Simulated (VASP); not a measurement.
# NbZn3 (Pm-3m) in VASP: notebook

Aim: see how the results for NbZn3 move with the level of theory and the settings. Levels: PBEsol, LDA, BLYP. Tasks: single point.

Program: VASP 6.6.1. These are calculated values, not measurements. Logs are shortened: lines on timing, memory, paths and dates and some standing lists are left out, and cuts for length are marked.

## 1. The cell of the first run

It takes space group Pm-3m (No. 221, cubic). The conventional cell has a = 3.934 Å, b = 3.934 Å, c = 3.934 Å, α = 90.00°, β = 90.00°, γ = 90.00°. Nb (site symmetry m-3m) has 12 Zn at 2.78 Å within 3.7 Å. Zn (site symmetry 4/mmm) has 4 Nb at 2.78 Å and 8 Zn at 2.78 Å within 3.7 Å.

## 2. Single point, PBEsol

File INCAR:

```
SYSTEM = NbZn3
ALGO = Normal ; EDIFF = 1E-6
ENCUT = 500 ; GGA = PS
GGA_COMPAT = .FALSE. ; ISIF = 2
ISMEAR = 1 ; LASPH = .TRUE.
LCHARG = .TRUE. ; LELF = .TRUE.
LREAL = .FALSE. ; LVHAR = .TRUE.
LWAVE = .FALSE. ; NBANDS = 32
NELM = 120 ; PREC = Accurate
SIGMA = 0.05
```

File KPOINTS:

```
k-points
0
G
  5 5 5
  0 0 0
```

File POSCAR:

```
NbZn3
1.0
    3.9340000000      0.0000000000      0.0000000000
    0.0000000000      3.9340000000      0.0000000000
    0.0000000000      0.0000000000      3.9340000000
Nb Zn
1 3
Direct
    0.0000000000      0.0000000000      0.0000000000
    0.0000000000      0.5000000000      0.5000000000
    0.5000000000      0.0000000000      0.5000000000
    0.5000000000      0.5000000000      0.0000000000
```

Potentials or basis: VASP PAW PBE potentials, release 64 (Nb_sv, Zn).

Run with:

```bash
cat potpaw_PBE.64/Nb_sv/POTCAR potpaw_PBE.64/Zn/POTCAR > POTCAR
mpirun -np 1 vasp_std > vasp.out
```

OUTCAR:

```text
SYSTEM = NbZn3
   EDIFF = 1E-6
   ENCUT = 500
   GGA = PS
   ISIF = 2
   ISMEAR = 1
   LASPH = .TRUE.
   LREAL = .FALSE.
   NELM = 120
   PREC = Accurate

 ion  position               nearest neighbor table
   1  0.000  0.000  0.000-   2 2.78   3 2.78   4 2.78   2 2.78   3 2.78   2 2.78   4 2.78   2 2.78
                             3 2.78   4 2.78   3 2.78   4 2.78
   2  0.000  0.500  0.500-   1 2.78   3 2.78   4 2.78   1 2.78   4 2.78   1 2.78   3 2.78   1 2.78
                             3 2.78   4 2.78   4 2.78   3 2.78
   3  0.500  0.000  0.500-   1 2.78   2 2.78   4 2.78   1 2.78   4 2.78   2 2.78   4 2.78   4 2.78
                             1 2.78   2 2.78   1 2.78   2 2.78
   4  0.500  0.500  0.000-   1 2.78   2 2.78   3 2.78   2 2.78   3 2.78   1 2.78   3 2.78   3 2.78
                             1 2.78   2 2.78   2 2.78   1 2.78

  LATTYP: Found a simple cubic cell.
 ALAT       =     3.9340000000

  Lattice vectors:

 A1 = (   3.9340000000,   0.0000000000,   0.0000000000)
 A2 = (   0.0000000000,   3.9340000000,   0.0000000000)
 A3 = (   0.0000000000,   0.0000000000,   3.9340000000)

Analysis of symmetry for initial positions (statically):
=====================================================================
 Subroutine PRICEL returns:
 Original cell was already a primitive cell.

 Routine SETGRP: Setting up the symmetry group for a
 simple cubic supercell.

 Subroutine GETGRP returns: Found 48 space group operations
 (whereof 48 operations were pure point group operations)
 out of a pool of 48 trial point group operations.

The static configuration has the point symmetry O_h .

Analysis of symmetry for dynamics (positions and initial velocities):
=====================================================================
 Subroutine PRICEL returns:
 Original cell was already a primitive cell.

 Routine SETGRP: Setting up the symmetry group for a
 simple cubic supercell.

 Subroutine GETGRP returns: Found 48 space group operations
 (whereof 48 operations were pure point group operations)
 out of a pool of 48 trial point group operations.

The dynamic configuration has the point symmetry O_h .

 Subroutine INISYM returns: Found 48 space group operations
 (whereof 48 operations are pure point group operations),
 and found     1 'primitive' translations

----------------------------------------------------------------------------------------
[... 81 lines left out ...]
   NELM   =    120;   NELMIN=  2; NELMDL= -5     # of ELM steps
   EDIFF  = 0.1E-05   stopping-criterion for ELM
   LREAL  =      F    real-space projection
   EDIFFG = 0.1E-04   stopping-criterion for IOM
   NSW    =      0    number of steps for IOM
   IBRION =     -1    ionic relax: 0-MD 1-quasi-New 2-CG
   NFREE  =      0    steps in history (QN), initial steepest desc. (CG)
   ISIF   =      2    stress and relaxation
   ISYM   =      2    0-nonsym 1-usesym 2-fastsym
   POTIM  = 0.5000    time-step for ionic-motion
   TEBEG  =    0.0;   TEEND  =   0.0 temperature during run
   PSTRESS=    0.0 pullay stress
   NELECT =      49.0000    total number of electrons
   NUPDOWN=      -1.0000    fix difference up-down
   EMIN   =  10.00;   EMAX   =-10.00  energy-range for DOS
   EFERMI =   0.00;   METHOD = LEGACY
   ISMEAR =     1;   SIGMA  =   0.05  broadening in eV -4-tet -1-fermi 0-gaus
   EFERMI_NEDOS =   21; number of points for ismear=-14 and -15
   IALGO  =     38    algorithm
   IMIX   =      4    mixing-type and parameters
     AMIX     =   0.40;   BMIX     =  1.00
     AMIX_MAG =   1.60;   BMIX_MAG =  1.00
  volume/ion in A,a.u.               =      15.22       102.72
  Fermi-wavevector in a.u.,A,eV,Ry     =   1.522787  2.877650 31.550282  2.318880
  Thomas-Fermi vector in A             =   2.631319
   LORBIT       =      0    0 simple, 1 ext, 2 COOP (PROOUT), +10 PAW based schemes
   GGA     = PS    functional components
   LHFCALC =     F    Hartree Fock is set to
   AEXX    =    0.0000 exact exchange contribution
   IVDW    =     0    specifies the selected vdW correction
   LEPSILON=     F    determine dielectric tensor
   LRPA    =     F    only Hartree local field effects (RPA)
 non-spin polarized calculation
 Methfessel and Paxton  Order N= 1 SIGMA  =   0.05
  energy-cutoff  :      500.00
  volume of cell :       60.88
 maximum number of plane-waves:      1558
 NGX is ok and might be reduce to    30
   NGX = 15   NGY = 15   NGZ = 15

 number of electron      48.9999994 magnetization

 Free energy of the ion-electron system (eV)
  ---------------------------------------------------
  ext. energy  EPLUGINS =         0.00000000
  ---------------------------------------------------
  free energy    TOTEN  =       -16.31624005 eV

  energy without entropy =      -16.31219318  energy(sigma->0) =      -16.31489109

 E-fermi :   4.9120     XC(G=0): -12.2189

 val. band max:        4.9024834435   @ k =   0.2000   0.2000   0.2000
 cond. band min:       4.9246336259   @ k =   0.4000   0.4000   0.0000
 fundamental gap:      0.0221501824
 Fermi energy:         4.9119978516

 k-point     1 :       0.0000    0.0000    0.0000
  band No.  band energies     occupation
      1     -49.4491      2.00000
      2     -25.5364      2.00000
      3     -25.5364      2.00000
      4     -25.5364      2.00000
      5      -4.0670      2.00000
      6      -2.3856      2.00000
[... 339 lines left out ...]
     31      10.3330      0.00000
     32      11.4499      0.00000

------------------------ aborting loop because EDIFF is reached ----------------------------------------

  FORCE on cell =-STRESS in cart. coord.  units (eV):
  Direction    XX          YY          ZZ          XY          YZ          ZX
  --------------------------------------------------------------------------------------
  -------------------------------------------------------------------------------------
  Total       -1.9545527     -1.9545527     -1.9545527      0.0000000      0.0000000     -0.0000000
  in kB      -51.4345446    -51.4345446    -51.4345446      0.0000000      0.0000000     -0.0000000
  external PRESSURE =     -51.4345446 kB  Pullay stress =       0.0000000 kB

 VOLUME and BASIS-vectors are now :
 -----------------------------------------------------------------------------
  energy-cutoff  :      500.00
  volume of cell :       60.88
      direct lattice vectors                 reciprocal lattice vectors
     3.934000000  0.000000000  0.000000000     0.254194204  0.000000000  0.000000000
     0.000000000  3.934000000  0.000000000     0.000000000  0.254194204  0.000000000
     0.000000000  0.000000000  3.934000000     0.000000000  0.000000000  0.254194204

 POSITION                                       TOTAL-FORCE (eV/Angst)
 -----------------------------------------------------------------------------------
      0.00000      0.00000      0.00000         0.000000      0.000000      0.000000
      0.00000      1.96700      1.96700         0.000000      0.000000      0.000000
      1.96700      0.00000      1.96700         0.000000      0.000000      0.000000
      1.96700      1.96700      0.00000         0.000000      0.000000      0.000000
 -----------------------------------------------------------------------------------
    total drift:                                0.000000      0.000000     -0.000000

  FREE ENERGIE OF THE ION-ELECTRON SYSTEM (eV)
  ---------------------------------------------------
  free  energy   TOTEN  =       -16.3162400509 eV

  energy  without entropy=      -16.3121931821  energy(sigma->0) =      -16.31489109
```

Run time: 10 s. Hardware: 1 thread of Intel Xeon 6975P-C (Granite Rapids), shared host; peak memory 0.16 GiB.

Results:

```
Free energy            : -16.3162 eV
Pressure               : -5.1 GPa
Band gap on the k mesh : zero (an odd number of electrons rules out a gap without spin polarisation)
```

Caveat: the cell stands under tension; the PAW data sets were made with another functional, which shifts forces and pressure a little.

## 3. Single point, LDA

File INCAR:

```
SYSTEM = NbZn3
PREC = Accurate
ENCUT = 500
EDIFF = 1E-6
ISMEAR = 1
SIGMA = 0.05
LREAL = .False.
LASPH = .True.
NELM = 120
ALGO = Normal
ISIF = 2
LWAVE = .False.
LCHARG = .False.
NBANDS = 32
GGA_COMPAT = .False.
```

File KPOINTS:

```
regular mesh
0
Gamma
  5 5 5
  0 0 0
```

POSCAR is that of step 2.

Potentials or basis: VASP PAW LDA potentials, release 64 (Nb_sv, Zn).

Run with:

```bash
cat potpaw_LDA.64/Nb_sv/POTCAR potpaw_LDA.64/Zn/POTCAR > POTCAR
mpirun -np 1 vasp_std > vasp.out
```

OUTCAR:

```text
SYSTEM = NbZn3
   PREC = Accurate
   ENCUT = 500
   EDIFF = 1E-6
   ISMEAR = 1
   LREAL = .False.
   LASPH = .True.
   NELM = 120
   ISIF = 2

 ion  position               nearest neighbor table
   1  0.000  0.000  0.000-   2 2.78   3 2.78   4 2.78   2 2.78   3 2.78   2 2.78   4 2.78   2 2.78
                             3 2.78   4 2.78   3 2.78   4 2.78
   2  0.000  0.500  0.500-   1 2.78   3 2.78   4 2.78   1 2.78   4 2.78   1 2.78   3 2.78   1 2.78
                             3 2.78   4 2.78   4 2.78   3 2.78
   3  0.500  0.000  0.500-   1 2.78   2 2.78   4 2.78   1 2.78   4 2.78   2 2.78   4 2.78   4 2.78
                             1 2.78   2 2.78   1 2.78   2 2.78
   4  0.500  0.500  0.000-   1 2.78   2 2.78   3 2.78   2 2.78   3 2.78   1 2.78   3 2.78   3 2.78
                             1 2.78   2 2.78   2 2.78   1 2.78

  LATTYP: Found a simple cubic cell.
 ALAT       =     3.9340000000

  Lattice vectors:

 A1 = (   3.9340000000,   0.0000000000,   0.0000000000)
 A2 = (   0.0000000000,   3.9340000000,   0.0000000000)
 A3 = (   0.0000000000,   0.0000000000,   3.9340000000)

Analysis of symmetry for initial positions (statically):
=====================================================================
 Subroutine PRICEL returns:
 Original cell was already a primitive cell.

 Routine SETGRP: Setting up the symmetry group for a
 simple cubic supercell.

 Subroutine GETGRP returns: Found 48 space group operations
 (whereof 48 operations were pure point group operations)
 out of a pool of 48 trial point group operations.

The static configuration has the point symmetry O_h .

Analysis of symmetry for dynamics (positions and initial velocities):
=====================================================================
 Subroutine PRICEL returns:
 Original cell was already a primitive cell.

 Routine SETGRP: Setting up the symmetry group for a
 simple cubic supercell.

[... 111 lines left out ...]
   IMIX   =      4    mixing-type and parameters
     AMIX     =   0.40;   BMIX     =  1.00
     AMIX_MAG =   1.60;   BMIX_MAG =  1.00
  volume/ion in A,a.u.               =      15.22       102.72
  Fermi-wavevector in a.u.,A,eV,Ry     =   1.522787  2.877650 31.550282  2.318880
  Thomas-Fermi vector in A             =   2.631319
   LORBIT       =      0    0 simple, 1 ext, 2 COOP (PROOUT), +10 PAW based schemes
   GGA     = CA    functional components
   LHFCALC =     F    Hartree Fock is set to
   AEXX    =    0.0000 exact exchange contribution
   IVDW    =     0    specifies the selected vdW correction
   LEPSILON=     F    determine dielectric tensor
   LRPA    =     F    only Hartree local field effects (RPA)
 non-spin polarized calculation
 Methfessel and Paxton  Order N= 1 SIGMA  =   0.05
  energy-cutoff  :      500.00
  volume of cell :       60.88
 maximum number of plane-waves:      1558
 NGX is ok and might be reduce to    30
   NGX = 15   NGY = 15   NGZ = 15

 number of electron      48.9999994 magnetization

 Free energy of the ion-electron system (eV)
  ---------------------------------------------------
  ext. energy  EPLUGINS =         0.00000000
  ---------------------------------------------------
  free energy    TOTEN  =       -17.46797265 eV

  energy without entropy =      -17.46390017  energy(sigma->0) =      -17.46661516

 E-fermi :   4.8588     XC(G=0): -12.3791

 val. band max:        4.8491084909   @ k =   0.2000   0.2000   0.2000
 cond. band min:       4.8715171874   @ k =   0.4000   0.4000   0.0000
 fundamental gap:      0.0224086966
 Fermi energy:         4.8588245084

 k-point     1 :       0.0000    0.0000    0.0000
  band No.  band energies     occupation
      1     -49.2851      2.00000
      2     -25.5104      2.00000
      3     -25.5104      2.00000
      4     -25.5104      2.00000
      5      -4.1046      2.00000
      6      -2.5359      2.00000
[... 339 lines left out ...]
     31      10.2406      0.00000
     32      11.3964      0.00000

------------------------ aborting loop because EDIFF is reached ----------------------------------------

  FORCE on cell =-STRESS in cart. coord.  units (eV):
  Direction    XX          YY          ZZ          XY          YZ          ZX
  --------------------------------------------------------------------------------------
  -------------------------------------------------------------------------------------
  Total       -3.4510978     -3.4510978     -3.4510978     -0.0000000     -0.0000000      0.0000000
  in kB      -90.8165050    -90.8165050    -90.8165050     -0.0000000     -0.0000000      0.0000000
  external PRESSURE =     -90.8165050 kB  Pullay stress =       0.0000000 kB

 VOLUME and BASIS-vectors are now :
 -----------------------------------------------------------------------------
  energy-cutoff  :      500.00
  volume of cell :       60.88
      direct lattice vectors                 reciprocal lattice vectors
     3.934000000  0.000000000  0.000000000     0.254194204  0.000000000  0.000000000
     0.000000000  3.934000000  0.000000000     0.000000000  0.254194204  0.000000000
     0.000000000  0.000000000  3.934000000     0.000000000  0.000000000  0.254194204

 POSITION                                       TOTAL-FORCE (eV/Angst)
 -----------------------------------------------------------------------------------
      0.00000      0.00000      0.00000         0.000000      0.000000      0.000000
      0.00000      1.96700      1.96700         0.000000      0.000000      0.000000
      1.96700      0.00000      1.96700         0.000000      0.000000      0.000000
      1.96700      1.96700      0.00000         0.000000      0.000000      0.000000
 -----------------------------------------------------------------------------------
    total drift:                                0.000000      0.000000     -0.000000

  FREE ENERGIE OF THE ION-ELECTRON SYSTEM (eV)
  ---------------------------------------------------
  free  energy   TOTEN  =       -17.4679726504 eV

  energy  without entropy=      -17.4639001670  energy(sigma->0) =      -17.46661516
```

OSZICAR:

```text
N       E                     dE             d eps       ncg     rms          rms(c)
DAV:   1     0.437246652755E+03    0.43725E+03   -0.22978E+04   640   0.220E+03
DAV:   2     0.213568335181E+02   -0.41589E+03   -0.40105E+03   648   0.529E+02
DAV:   3    -0.166738279667E+02   -0.38031E+02   -0.36485E+02   792   0.157E+02
DAV:   4    -0.185166240285E+02   -0.18428E+01   -0.18112E+01   960   0.304E+01
DAV:   5    -0.185601131530E+02   -0.43489E-01   -0.43463E-01   904   0.405E+00    0.843E+00
DAV:   6    -0.175618973447E+02    0.99822E+00   -0.33381E+00   856   0.261E+01    0.453E+00
DAV:   7    -0.174952230926E+02    0.66674E-01   -0.33196E-01   832   0.476E+00    0.191E+00
DAV:   8    -0.174713080438E+02    0.23915E-01   -0.37268E-02   848   0.216E+00    0.738E-01
DAV:   9    -0.174681588261E+02    0.31492E-02   -0.15340E-02   864   0.146E+00    0.212E-01
DAV:  10    -0.174680786442E+02    0.80182E-04   -0.19342E-03   856   0.347E-01    0.782E-02
DAV:  11    -0.174679718742E+02    0.10677E-03   -0.37135E-04   856   0.163E-01    0.173E-02
DAV:  12    -0.174679732262E+02   -0.13520E-05   -0.38766E-05   880   0.450E-02    0.742E-03
DAV:  13    -0.174679726504E+02    0.57582E-06   -0.27618E-06   640   0.180E-02
   1 F= -.17467973E+02 E0= -.17466615E+02  d E =-.407248E-02
```

stdout:

```text
POSCAR found type information on POSCAR NbZn
 POSCAR found :  2 types and       4 ions
 scaLAPACK will be used
 LDA part: xc-table for (Slater(with rela. corr.)+CA(PZ))
 , standard interpolation
 POSCAR, INCAR and KPOINTS ok, starting setup
 FFT: planning ... GRIDC
 FFT: planning ... GRID_SOFT
 FFT: planning ... GRID
 WAVECAR not read
 entering main loop
```

Wall time 8 s (1 thread of Intel Xeon 6975P-C (Granite Rapids), shared host); peak memory 0.15 GiB.

Results:

| Quantity | Value |
| --- | --- |
| Free energy | -17.4680 eV |
| Pressure | -9.1 GPa |
| Band gap on the k mesh | zero (an odd number of electrons rules out a gap without spin polarisation) |

Levels at points of the mesh, in eV from the Fermi level:
```csv
k point,band 22,band 23,band 24,band 25,band 26,band 27
"(0.00, 0.00, 0.00)",-1.18,0.69,0.69,0.69,1.69,1.69
```

Caveat: the cell stands under tension.

## 4. Single point, BLYP

File INCAR:

```
  AGGAC = 1.0
  AGGAX = 1.0
  ALDAC = 0.0
  ALDAX = 1.0
  ALGO = Normal
  EDIFF = 1E-6
  ENCUT = 500
  GGA = B5
  GGA_COMPAT = F
  ISIF = 2
  ISMEAR = 1
  LASPH = T
  LCHARG = T
  LELF = T
  LREAL = F
  LVHAR = T
  LWAVE = F
  NBANDS = 32
  NELM = 120
  PREC = Accurate
  SIGMA = 0.05
```

File KPOINTS:

```
k-points
0
Gamma
  5 5 5
```

POSCAR is that of step 3.

Potentials or basis: VASP PAW PBE potentials, release 64 (Nb_sv, Zn).

Run with:

```bash
cat potpaw_PBE.64/Nb_sv/POTCAR potpaw_PBE.64/Zn/POTCAR > POTCAR
mpirun -np 1 vasp_std > vasp.out
```

Run time: 20 s. Hardware: 1 thread of Intel Xeon 6975P-C (Granite Rapids), shared host; peak memory 0.17 GiB.

The run converged. Its results:

- Free energy: -10.3614 eV
- Pressure: 7.1 GPa
- Band gap on the k mesh: zero (an odd number of electrons rules out a gap without spin polarisation)

Levels at points of the mesh, in eV from the Fermi level:
| k point | band 20 | band 21 | band 22 | band 23 | band 24 | band 25 | band 26 | band 27 | band 28 | band 29 |
| --- | --- | --- | --- | --- | --- | --- | --- | --- | --- | --- |
| (0.00, 0.00, 0.00) | -6.18 | -1.17 | -1.17 | 0.76 | 0.76 | 0.76 | 1.64 | 1.64 | 1.64 | 6.31 |

Caveat: the cell stands under pressure; the PAW data sets were made with another functional, which shifts forces and pressure a little.

## 5. Summary

| level | potentials or basis | gap on the mesh (eV) | pressure (GPa) |
| --- | --- | --- | --- |
| PBEsol | VASP PAW PBE potentials, release 64 (Nb_sv, Zn) | none | -5.1 |
| LDA | VASP PAW LDA potentials, release 64 (Nb_sv, Zn) | none | -9.1 |
| BLYP | VASP PAW PBE potentials, release 64 (Nb_sv, Zn) | none | 7.1 |

Alike in all rows: task single point; no spin polarisation; cell as given; k mesh 5 × 5 × 5; cutoff (eV) 500; smearing methfessel-paxton 0.05 eV.

Caveats: the cell stands under tension (at least some runs); the PAW data sets were made with another functional, which shifts forces and pressure a little (at least some runs); the cell stands under pressure (at least some runs).

Total energies depend on the potentials used, so only differences within one code and one set of settings carry meaning.
